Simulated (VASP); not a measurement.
# RbLuS2 (R-3m) in VASP: single point with r2SCAN

Aim: the single point of RbLuS2 with r2SCAN.

All numbers are computed with VASP 6.6.1; they aren't measurements. Logs are shortened: lines on timing, memory, paths and dates and some standing lists are left out, and cuts for length are marked.

## Step 1: The cell of the first run

The structure is trigonal, space group R-3m (No. 166). The conventional cell has a = 4.051 Å, b = 4.051 Å, c = 23.183 Å, α = 90.00°, β = 90.00°, γ = 120.00°. Within 3.6 Å of Lu (site symmetry -3m) lie 6 S at 2.77 Å. Within 3.6 Å of S (site symmetry 3m) lie 3 Lu at 2.77 Å and 3 Rb at 3.34 Å. Rb (site symmetry -3m) has 6 S at 3.34 Å and 6 Rb at 4.05 Å and 6 Lu at 4.52 Å within 4.6 Å.

## Step 2: Single point, r2SCAN

Contents of POSCAR:

```
RbLuS2
1.0
    2.0256637600      1.1695150200      7.7277422800
   -2.0256637600      1.1695150200      7.7277422800
    0.0000000000     -2.3390300300      7.7277422800
Lu S Rb
1 2 1
Direct
    0.5000000000      0.5000000000      0.5000000000
    0.2303000000      0.2303000000      0.2303000000
    0.7697000000      0.7697000000      0.7697000000
    0.0000000000      0.0000000000      0.0000000000
```

Contents of INCAR.step1:

```
SYSTEM = RbLuS2
ALGO     = Normal         ! electronic algorithm
EDIFF    = 1E-4           ! SCF threshold, eV
ENCUT    = 520            ! plane-wave cutoff, eV
GGA      = PE             ! functional
ISMEAR   = -1             ! smearing method
LASPH    = .True.         ! aspherical terms in the spheres
LCHARG   = .False.        ! write CHGCAR
LREAL    = .False.        ! projectors in reciprocal space
LWAVE    = .True.         ! write WAVECAR
NBANDS   = 31             ! bands
NELM     = 100            ! most SCF steps
PREC     = Accurate       ! precision mode
SIGMA    = 0.1            ! smearing width, eV
```

Contents of INCAR.step2:

```
SYSTEM = RbLuS2
ALGO     = Normal         ! electronic algorithm
EDIFF    = 1E-7           ! SCF threshold, eV
ENCUT    = 520            ! plane-wave cutoff, eV
ISIF     = 2              ! what is computed and relaxed
ISMEAR   = -1             ! smearing method
ISTART   = 1            
LASPH    = .True.         ! aspherical terms in the spheres
LCHARG   = .False.        ! write CHGCAR
LMIXTAU  = .True.       
LREAL    = .False.        ! projectors in reciprocal space
LWAVE    = .False.        ! write WAVECAR
METAGGA  = R2SCAN         ! meta-GGA
NBANDS   = 31             ! bands
NELM     = 100            ! most SCF steps
PREC     = Accurate       ! precision mode
SIGMA    = 0.1            ! smearing width, eV
```

Contents of KPOINTS:

```
k-points
0
Gamma
  7 7 7
  0 0 0
```

Potentials or basis: VASP PAW PBE potentials, release 64 (Lu, S, Rb_sv).

The run is started by

```sh
$ cat potpaw_PBE.64/Lu/POTCAR potpaw_PBE.64/S/POTCAR potpaw_PBE.64/Rb_sv/POTCAR > POTCAR
$ cp INCAR.step1 INCAR
$ mpirun -np 1 vasp_std > vasp.out
$ cp INCAR.step2 INCAR
$ mpirun -np 1 vasp_std > vasp.out
```

OUTCAR:

```text
SYSTEM = RbLuS2
   EDIFF = 1E-7
   ENCUT = 520
   ISIF = 2
   ISMEAR = -1
   ISTART = 1
   LASPH = .True.
   LREAL = .False.
   METAGGA = R2SCAN
   NELM = 100
   PREC = Accurate

 ion  position               nearest neighbor table
   1  0.500  0.500  0.500-   2 2.77   3 2.77   2 2.77   2 2.77   3 2.77   3 2.77   4 4.52   4 4.52
                             4 4.52   4 4.52   4 4.52   4 4.52
   2  0.230  0.230  0.230-   1 2.77   1 2.77   1 2.77   4 3.34   4 3.34   4 3.34
   3  0.770  0.770  0.770-   1 2.77   1 2.77   1 2.77   4 3.34   4 3.34   4 3.34
   4  0.000  0.000  0.000-   3 3.34   2 3.34   3 3.34   3 3.34   2 3.34   2 3.34   1 4.52   1 4.52
                             1 4.52   1 4.52   1 4.52   1 4.52

  LATTYP: Found a trigonal (rhomboedric) cell.
 ALAT       =     8.0739754642
 COS(alpha) =     0.8741103976

  Lattice vectors:

 A1 = (   2.0256637600,   1.1695150200,   7.7277422800)
 A2 = (  -2.0256637600,   1.1695150200,   7.7277422800)
 A3 = (   0.0000000000,  -2.3390300300,   7.7277422800)

Analysis of symmetry for initial positions (statically):
=====================================================================
 Subroutine PRICEL returns:
 Original cell was already a primitive cell.

 Routine SETGRP: Setting up the symmetry group for a
 trigonal (rhombohedral) supercell.

 Subroutine GETGRP returns: Found 12 space group operations
 (whereof 12 operations were pure point group operations)
 out of a pool of 12 trial point group operations.

The static configuration has the point symmetry D_3d.

Analysis of symmetry for dynamics (positions and initial velocities):
=====================================================================
 Subroutine PRICEL returns:
 Original cell was already a primitive cell.

 Routine SETGRP: Setting up the symmetry group for a
 trigonal (rhombohedral) supercell.

 Subroutine GETGRP returns: Found 12 space group operations
 (whereof 12 operations were pure point group operations)
 out of a pool of 12 trial point group operations.

The dynamic configuration has the point symmetry D_3d.

 Subroutine INISYM returns: Found 12 space group operations
 (whereof 12 operations are pure point group operations),
 and found     1 'primitive' translations

----------------------------------------------------------------------------------------

                                     Primitive cell

[... 92 lines left out ...]
   ENCUT  =  520.0 eV  38.22 Ry    6.18 a.u.  15.01 15.01 15.01*2*pi/ulx,y,z
   NELM   =    100;   NELMIN=  2; NELMDL=  0     # of ELM steps
   EDIFF  = 0.1E-06   stopping-criterion for ELM
   LREAL  =      F    real-space projection
   EDIFFG = 0.1E-05   stopping-criterion for IOM
   NSW    =      0    number of steps for IOM
   IBRION =     -1    ionic relax: 0-MD 1-quasi-New 2-CG
   NFREE  =      0    steps in history (QN), initial steepest desc. (CG)
   ISIF   =      2    stress and relaxation
   ISYM   =      2    0-nonsym 1-usesym 2-fastsym
   POTIM  = 0.5000    time-step for ionic-motion
   TEBEG  =    0.0;   TEEND  =   0.0 temperature during run
   PSTRESS=    0.0 pullay stress
   NELECT =      46.0000    total number of electrons
   NUPDOWN=      -1.0000    fix difference up-down
   EMIN   =  10.00;   EMAX   =-10.00  energy-range for DOS
   EFERMI =   0.00;   METHOD = LEGACY
   ISMEAR =    -1;   SIGMA  =   0.10  broadening in eV -4-tet -1-fermi 0-gaus
   EFERMI_NEDOS =   21; number of points for ismear=-14 and -15
   IALGO  =     38    algorithm
   IMIX   =      4    mixing-type and parameters
     AMIX     =   0.40;   BMIX     =  1.00
     AMIX_MAG =   1.60;   BMIX_MAG =  1.00
  volume/ion in A,a.u.               =      27.46       185.32
  Fermi-wavevector in a.u.,A,eV,Ry     =   1.224809  2.314554 20.410882  1.500157
  Thomas-Fermi vector in A             =   2.359870
   LORBIT       =      0    0 simple, 1 ext, 2 COOP (PROOUT), +10 PAW based schemes
   METAGGA = R2SCAN    functional components
   LHFCALC =     F    Hartree Fock is set to
   AEXX    =    0.0000 exact exchange contribution
   IVDW    =     0    specifies the selected vdW correction
   LEPSILON=     F    determine dielectric tensor
   LRPA    =     F    only Hartree local field effects (RPA)
 non-spin polarized calculation
  energy-cutoff  :      520.00
  volume of cell :      109.84
 maximum number of plane-waves:      2982
   NGX = 31   NGY = 31   NGZ = 31

 number of electron      46.0000003 magnetization

 Free energy of the ion-electron system (eV)
  ---------------------------------------------------
  ext. energy  EPLUGINS =         0.00000000
  ---------------------------------------------------
  free energy    TOTEN  =       -76.37588208 eV

  energy without entropy =      -76.37588187  energy(sigma->0) =      -76.37588197

 E-fermi :   2.6367     XC(G=0):  -9.5490

 val. band max:        1.2130647585   @ k =   0.0000   0.0000   0.0000
 cond. band min:       4.0455729935   @ k =  -0.4286  -0.4286   0.1429
 fundamental gap:      2.8325082349
 Fermi energy:         2.6366556196

 k-point     1 :       0.0000    0.0000    0.0000
  band No.  band energies     occupation
      1     -55.5503      2.00000
      2     -25.6654      2.00000
      3     -25.5889      2.00000
      4     -25.4813      2.00000
      5     -25.4812      2.00000
      6     -10.7497      2.00000
[... 805 lines left out ...]
     30       8.0520      0.00000
     31       8.5356      0.00000

 [... further k-points ...]

------------------------ aborting loop because EDIFF is reached ----------------------------------------

  FORCE on cell =-STRESS in cart. coord.  units (eV):
  Direction    XX          YY          ZZ          XY          YZ          ZX
  --------------------------------------------------------------------------------------
  -------------------------------------------------------------------------------------
  Total       -1.8489893     -1.8489813     -1.6649310      0.0000000     -0.0000000     -0.0000000
  in kB      -26.9691915    -26.9690762    -24.2845350      0.0000000     -0.0000000     -0.0000000
  external PRESSURE =     -26.0742676 kB  Pullay stress =       0.0000000 kB

 VOLUME and BASIS-vectors are now :
 -----------------------------------------------------------------------------
  energy-cutoff  :      520.00
  volume of cell :      109.84
      direct lattice vectors                 reciprocal lattice vectors
     2.025663760  1.169515020  7.727742280     0.246832673  0.142509215  0.043134634
    -2.025663760  1.169515020  7.727742280    -0.246832673  0.142509215  0.043134634
     0.000000000 -2.339030030  7.727742280     0.000000000 -0.285018430  0.043134634

 POSITION                                       TOTAL-FORCE (eV/Angst)
 -----------------------------------------------------------------------------------
      0.00000      0.00000     11.59161         0.000000     -0.000000     -0.000000
      0.00000      0.00000      5.33910         0.000000     -0.000000     -0.323653
      0.00000      0.00000     17.84413         0.000000      0.000000      0.323653
      0.00000      0.00000      0.00000         0.000000     -0.000000     -0.000000
 -----------------------------------------------------------------------------------
    total drift:                               -0.000000      0.000000      0.000000

  FREE ENERGIE OF THE ION-ELECTRON SYSTEM (eV)
  ---------------------------------------------------
  free  energy   TOTEN  =       -76.3758820776 eV

  energy  without entropy=      -76.3758818722  energy(sigma->0) =      -76.37588197
```

Wall time 16 min (1 thread of Intel Xeon 6975P-C (Granite Rapids), shared host); peak memory 0.63 GiB.

Results:

- Free energy: -76.3759 eV
- Pressure: -2.6 GPa
- Largest force: 0.324 eV/Å
- Band gap on the k mesh: 2.83 eV (least direct gap 3.55 eV)

Forces on the atoms (eV/Å):
```
Lu   0.000  0.000  0.000
S    0.000  0.000 -0.324
S    0.000  0.000  0.324
Rb   0.000  0.000  0.000
```

Levels at points of the mesh, in eV from the valence-band top:
```
           k point  band 20  band 21  band 22  band 23  band 24  band 25  band 26  band 27
(0.00, 0.00, 0.00)    -1.57    -0.24     0.00     0.00     3.67     4.15     4.19     4.19
```

Caveat: the PAW data sets were made with another functional, which shifts forces and pressure a little; spin-orbit coupling is left out, which moves the levels of the heavy elements; an odd mesh through Γ misses points on the zone boundary, where band edges can lie.
